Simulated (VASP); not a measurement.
# PdAu3 in VASP: work function with PBE

Aim: the work function of PdAu3 with PBE.

All numbers are computed with VASP 6.6.1; they aren't measurements. Logs are shortened: lines on timing, memory, paths and dates and some standing lists are left out, and cuts for length are marked.

### Step 1. The cell of the first run

The cell holds a slab with vacuum, 12 atoms: a = 4.071 Å, b = 4.071 Å, c = 25.178 Å, α = 90.00°, β = 90.00°, γ = 90.00°.

### Step 2. Work function, PBE (the (1 0 0) slab of PdAu3, cut from the database cell, not relaxed)

Input file INCAR:

```
ALGO     = Normal         # electronic algorithm
DIPOL    = 0.5 0.5 0.500
EDIFF    = 1E-7           # SCF threshold, eV
ENCUT    = 520            # plane-wave cutoff, eV
GGA      = PE             # functional
IDIPOL   = 3            
ISIF     = 2              # what is computed and relaxed
ISMEAR   = 0              # smearing method
LASPH    = T              # aspherical terms in the spheres
LCHARG   = T              # write CHGCAR
LDIPOL   = T            
LELF     = T              # ELF
LREAL    = F              # projectors in reciprocal space
LVACPOTAV= T            
LVHAR    = T            
LWAVE    = F              # write WAVECAR
NELM     = 80             # most SCF steps
PREC     = Accurate       # precision mode
SIGMA    = 0.05           # smearing width, eV
```

Input file KPOINTS:

```
k-points
0
Gamma
  7 7 1
```

Input file POSCAR:

```
PdAu3
1.0
    4.0710825900      0.0000000000      0.0000000000
    0.0000000000      4.0710825900      0.0000000000
    0.0000000000      0.0000000000     25.1777064750
Au Pd
9 3
Direct
    0.0000000000      0.5000000000      0.2978825735
    0.5000000000      0.0000000000      0.2978825735
    0.5000000000      0.5000000000      0.3787295441
    0.0000000000      0.5000000000      0.4595765147
    0.5000000000      0.0000000000      0.4595765147
    0.5000000000      0.5000000000      0.5404234853
    0.0000000000      0.5000000000      0.6212704559
    0.5000000000      0.0000000000      0.6212704559
    0.5000000000      0.5000000000      0.7021174265
    0.0000000000      0.0000000000      0.3787295441
    0.0000000000      0.0000000000      0.5404234853
    0.0000000000      0.0000000000      0.7021174265
```

Potentials or basis: VASP PAW PBE potentials, release 64 (Au, Pd).

Command:

```
cat potpaw_PBE.64/Au/POTCAR potpaw_PBE.64/Pd/POTCAR > POTCAR
mpirun -np 1 vasp_std > vasp.out
```

OUTCAR:

```text
EDIFF = 1E-7
   ENCUT = 520
   GGA = PE
   ISIF = 2
   ISMEAR = 0
   LASPH = T
   LREAL = F
   NELM = 80
   PREC = Accurate

 ion  position               nearest neighbor table
   1  0.000  0.500  0.298-   2 2.88   2 2.88   2 2.88   2 2.88  10 2.88  10 2.88   3 2.88   3 2.88

   2  0.500  0.000  0.298-   1 2.88   1 2.88   1 2.88   1 2.88   3 2.88  10 2.88  10 2.88   3 2.88

   3  0.500  0.500  0.379-  10 2.88  10 2.88  10 2.88  10 2.88   1 2.88   2 2.88   5 2.88   2 2.88
                             1 2.88   4 2.88   4 2.88   5 2.88
   4  0.000  0.500  0.460-   5 2.88   5 2.88   5 2.88   5 2.88  10 2.88   3 2.88  10 2.88   3 2.88
                             6 2.88  11 2.88   6 2.88  11 2.88
   5  0.500  0.000  0.460-   4 2.88   4 2.88   4 2.88   4 2.88   3 2.88  10 2.88  10 2.88   3 2.88
                             6 2.88  11 2.88  11 2.88   6 2.88
   6  0.500  0.500  0.540-  11 2.88  11 2.88  11 2.88  11 2.88   8 2.88   7 2.88   7 2.88   8 2.88
                             4 2.88   5 2.88   5 2.88   4 2.88
   7  0.000  0.500  0.621-   8 2.88   8 2.88   8 2.88   8 2.88  12 2.88   6 2.88  11 2.88  12 2.88
                             6 2.88   9 2.88   9 2.88  11 2.88
   8  0.500  0.000  0.621-   7 2.88   7 2.88   7 2.88   7 2.88  12 2.88   6 2.88   6 2.88   9 2.88
                             9 2.88  11 2.88  12 2.88  11 2.88
   9  0.500  0.500  0.702-  12 2.88  12 2.88  12 2.88  12 2.88   8 2.88   7 2.88   7 2.88   8 2.88

  10  0.000  0.000  0.379-   3 2.88   3 2.88   3 2.88   3 2.88   5 2.88   1 2.88   2 2.88   4 2.88
                             2 2.88   1 2.88   5 2.88   4 2.88
  11  0.000  0.000  0.540-   6 2.88   6 2.88   6 2.88   6 2.88   7 2.88   8 2.88   8 2.88   7 2.88
                             5 2.88   4 2.88   5 2.88   4 2.88
  12  0.000  0.000  0.702-   9 2.88   9 2.88   9 2.88   9 2.88   8 2.88   8 2.88   7 2.88   7 2.88

  LATTYP: Found a simple tetragonal cell.
 ALAT       =     4.0710825900
 C/A-ratio  =     6.1845236294

  Lattice vectors:

 A1 = (   4.0710825900,   0.0000000000,   0.0000000000)
 A2 = (   0.0000000000,   4.0710825900,   0.0000000000)
 A3 = (   0.0000000000,   0.0000000000,  25.1777064750)

Analysis of symmetry for initial positions (statically):
=====================================================================
 Subroutine PRICEL returns:
 Original cell was already a primitive cell.

 Routine SETGRP: Setting up the symmetry group for a
 simple tetragonal supercell.

 Subroutine GETGRP returns: Found  8 space group operations
 (whereof  8 operations were pure point group operations)
 out of a pool of 16 trial point group operations.

The static configuration has the point symmetry C_4v.

Analysis of symmetry for dynamics (positions and initial velocities):
=====================================================================
 Subroutine PRICEL returns:
 Original cell was already a primitive cell.

 Routine SETGRP: Setting up the symmetry group for a
 simple tetragonal supercell.

 Subroutine GETGRP returns: Found  8 space group operations
 (whereof  8 operations were pure point group operations)
 out of a pool of 16 trial point group operations.

The dynamic configuration has the point symmetry C_4v.

 Subroutine INISYM returns: Found  8 space group operations
 (whereof  8 operations are pure point group operations),
 and found     1 'primitive' translations

----------------------------------------------------------------------------------------

                                     Primitive cell

  volume of cell :     417.2881

  direct lattice vectors                    reciprocal lattice vectors
     4.071082590  0.000000000  0.000000000     0.245634909  0.000000000  0.000000000
     0.000000000  4.071082590  0.000000000     0.000000000  0.245634909  0.000000000
     0.000000000  0.000000000 25.177706475     0.000000000  0.000000000  0.039717676

  length of vectors
     4.071082590  4.071082590 25.177706475     0.245634909  0.245634909  0.039717676

  position of ions in fractional coordinates (direct lattice)
     0.000000000  0.500000000  0.297882573
     0.500000000  0.000000000  0.297882573
     0.500000000  0.500000000  0.378729544
     0.000000000  0.500000000  0.459576515
     0.500000000  0.000000000  0.459576515
     0.500000000  0.500000000  0.540423485
     0.000000000  0.500000000  0.621270456
     0.500000000  0.000000000  0.621270456
[... 39 lines left out ...]
     0.000000000  0.000000000  0.000000000

 Subroutine IBZKPT returns following result:
 ===========================================

 Found     10 irreducible k-points:

 Following reciprocal coordinates:
            Coordinates               Weight
  0.000000  0.000000  0.000000      1.000000
  0.142857  0.000000  0.000000      4.000000
  0.285714  0.000000  0.000000      4.000000
  0.428571  0.000000  0.000000      4.000000
  0.142857  0.142857  0.000000      4.000000
  0.285714  0.142857  0.000000      8.000000
  0.428571  0.142857  0.000000      8.000000
  0.285714  0.285714  0.000000      4.000000
  0.428571  0.285714  0.000000      8.000000
  0.428571  0.428571  0.000000      4.000000
   k-points           NKPTS =     10   k-points in BZ     NKDIM =     10   number of bands    NBANDS=     77
   number of dos      NEDOS =    301   number of ions     NIONS =     12
   total plane-waves  NPLWV = 172800
   dimension x,y,z NGX =    30 NGY =   30 NGZ =  192
   dimension x,y,z NGXF=    60 NGYF=   60 NGZF=  384
   ions per type =               9   3
   NGX,Y,Z   is equivalent  to a cutoff of  12.25, 12.25, 12.68 a.u.
   NGXF,Y,Z  is equivalent  to a cutoff of  24.50, 24.50, 25.36 a.u.
 SYSTEM =  unknown system
   PREC   = accura    normal or accurate (medium, high low for compatibility)
   ISTART =      0    job   : 0-new  1-cont  2-samecut
   ICHARG =      2    charge: 1-file 2-atom 10-const
   ISPIN  =      1    spin polarized calculation?
   LNONCOLLINEAR =      F non collinear calculations
   LSORBIT =      F    spin-orbit coupling
   LASPH  =      T    aspherical Exc in radial PAW
   ENCUT  =  520.0 eV  38.22 Ry    6.18 a.u.   7.57  7.57 46.81*2*pi/ulx,y,z
   NELM   =     80;   NELMIN=  2; NELMDL= -5     # of ELM steps
   EDIFF  = 0.1E-06   stopping-criterion for ELM
   LREAL  =      F    real-space projection
   EDIFFG = 0.1E-05   stopping-criterion for IOM
   NSW    =      0    number of steps for IOM
   IBRION =     -1    ionic relax: 0-MD 1-quasi-New 2-CG
   NFREE  =      0    steps in history (QN), initial steepest desc. (CG)
   ISIF   =      2    stress and relaxation
   ISYM   =      2    0-nonsym 1-usesym 2-fastsym
   POTIM  = 0.5000    time-step for ionic-motion
   TEBEG  =    0.0;   TEEND  =   0.0 temperature during run
   PSTRESS=    0.0 pullay stress
   NELECT =     129.0000    total number of electrons
   NUPDOWN=      -1.0000    fix difference up-down
   EMIN   =  10.00;   EMAX   =-10.00  energy-range for DOS
   EFERMI =   0.00;   METHOD = LEGACY
   ISMEAR =     0;   SIGMA  =   0.05  broadening in eV -4-tet -1-fermi 0-gaus
   EFERMI_NEDOS =   21; number of points for ismear=-14 and -15
   IALGO  =     38    algorithm
   IMIX   =      4    mixing-type and parameters
     AMIX     =   0.40;   BMIX     =  1.00
     AMIX_MAG =   1.60;   BMIX_MAG =  1.00
  volume/ion in A,a.u.               =      34.77       234.67
  Fermi-wavevector in a.u.,A,eV,Ry     =   1.106945  2.091823 16.671591  1.225327
  Thomas-Fermi vector in A             =   2.243453
   LORBIT       =      0    0 simple, 1 ext, 2 COOP (PROOUT), +10 PAW based schemes
   GGA     = PE    functional components
   LHFCALC =     F    Hartree Fock is set to
   AEXX    =    0.0000 exact exchange contribution
   IVDW    =     0    specifies the selected vdW correction
   LEPSILON=     F    determine dielectric tensor
   LRPA    =     F    only Hartree local field effects (RPA)
 non-spin polarized calculation
 Gauss-broadening in eV      SIGMA  =   0.05
  energy-cutoff  :      520.00
  volume of cell :      417.29
 maximum number of plane-waves:     11281
 NGX is ok and might be reduce to    30
   NGX = 15   NGY = 15   NGZ = 93

 dipolmoment           0.000000      0.000000     -0.005017 electrons x Angstroem

 number of electron     128.9999982 magnetization

 dipolmoment           0.000000      0.000000      0.007209 electrons x Angstroem

 Free energy of the ion-electron system (eV)
  ---------------------------------------------------
  ext. energy  EPLUGINS =         0.00000000
  ---------------------------------------------------
  free energy    TOTEN  =       -43.35958598 eV

  energy without entropy =      -43.35089202  energy(sigma->0) =      -43.35523900

 E-fermi :   1.6175     XC(G=0):  -6.8356

 val. band max:        1.5820396301   @ k =   0.4286   0.0000   0.0000
 cond. band min:       1.6178153105   @ k =   0.4286   0.2857   0.0000
 fundamental gap:      0.0357756805
 Fermi energy:         1.6175127036

 k-point     1 :       0.0000    0.0000    0.0000
  band No.  band energies     occupation
      1      -6.9985      2.00000
      2      -6.1721      2.00000
      3      -5.1916      2.00000
      4      -4.7160      2.00000
      5      -4.4041      2.00000
      6      -4.3172      2.00000
[... 779 lines left out ...]
     75       4.8636      0.00000
     76       6.0253      0.00000
 [bands above 76 left out]

------------------------ aborting loop because EDIFF is reached ----------------------------------------

  FORCE on cell =-STRESS in cart. coord.  units (eV):
  Direction    XX          YY          ZZ          XY          YZ          ZX
  --------------------------------------------------------------------------------------
  -------------------------------------------------------------------------------------
  Total       -1.5592336     -1.5592336      2.2650951      0.0000000      0.0000000      0.0000000
  in kB       -5.9866761     -5.9866761      8.6968310      0.0000000      0.0000000      0.0000000
  external PRESSURE =      -1.0921737 kB  Pullay stress =       0.0000000 kB

 VOLUME and BASIS-vectors are now :
 -----------------------------------------------------------------------------
  energy-cutoff  :      520.00
  volume of cell :      417.29
      direct lattice vectors                 reciprocal lattice vectors
     4.071082590  0.000000000  0.000000000     0.245634909  0.000000000  0.000000000
     0.000000000  4.071082590  0.000000000     0.000000000  0.245634909  0.000000000
     0.000000000  0.000000000 25.177706475     0.000000000  0.000000000  0.039717676

 POSITION                                       TOTAL-FORCE (eV/Angst)
 -----------------------------------------------------------------------------------
      0.00000      2.03554      7.50000         0.000000     -0.000000     -0.044440
      2.03554      0.00000      7.50000         0.000000     -0.000000     -0.044440
      2.03554      2.03554      9.53554         0.000000      0.000000     -0.088289
      0.00000      2.03554     11.57108        -0.000000     -0.000000      0.033918
      2.03554      0.00000     11.57108         0.000000     -0.000000      0.033918
      2.03554      2.03554     13.60662         0.000000     -0.000000     -0.025387
      0.00000      2.03554     15.64217         0.000000     -0.000000      0.147537
      2.03554      0.00000     15.64217         0.000000     -0.000000      0.147537
      2.03554      2.03554     17.67771         0.000000      0.000000      0.202682
      0.00000      0.00000      9.53554        -0.000000     -0.000000     -0.178261
      0.00000      0.00000     13.60662         0.000000     -0.000000     -0.055876
      0.00000      0.00000     17.67771         0.000000      0.000000     -0.128898
 -----------------------------------------------------------------------------------
    total drift:                                0.000000      0.000000      0.000012

  FREE ENERGIE OF THE ION-ELECTRON SYSTEM (eV)
  ---------------------------------------------------
  free  energy   TOTEN  =       -43.3595859798 eV

  energy  without entropy=      -43.3508920184  energy(sigma->0) =      -43.35523900

 vacuum level on the upper side and lower side of the slab         6.849         6.770
```

It took 15 min on 1 thread of Intel Xeon Platinum 8488C (Sapphire Rapids), shared host; peak memory 0.56 GiB.

What came out:

```yaml
Free_energy: -43.3596 eV
Largest_force: 0.203 eV/Å
Band_gap_on_the_k_mesh: none (metal or under the smearing width)
Work_function_of_the_upper_face: 5.23 eV
Work_function_of_the_lower_face: 5.15 eV
```

Forces in eV/Å, atoms in the order of the input:
```
Au   0.000  0.000 -0.044
Au   0.000  0.000 -0.044
Au   0.000  0.000 -0.088
Au   0.000  0.000  0.034
Au   0.000  0.000  0.034
Au   0.000  0.000 -0.025
Au   0.000  0.000  0.148
Au   0.000  0.000  0.148
Au   0.000  0.000  0.203
Pd   0.000  0.000 -0.178
Pd   0.000  0.000 -0.056
Pd   0.000  0.000 -0.129
```

The run has no spin-orbit coupling, so splittings on Au are missing.
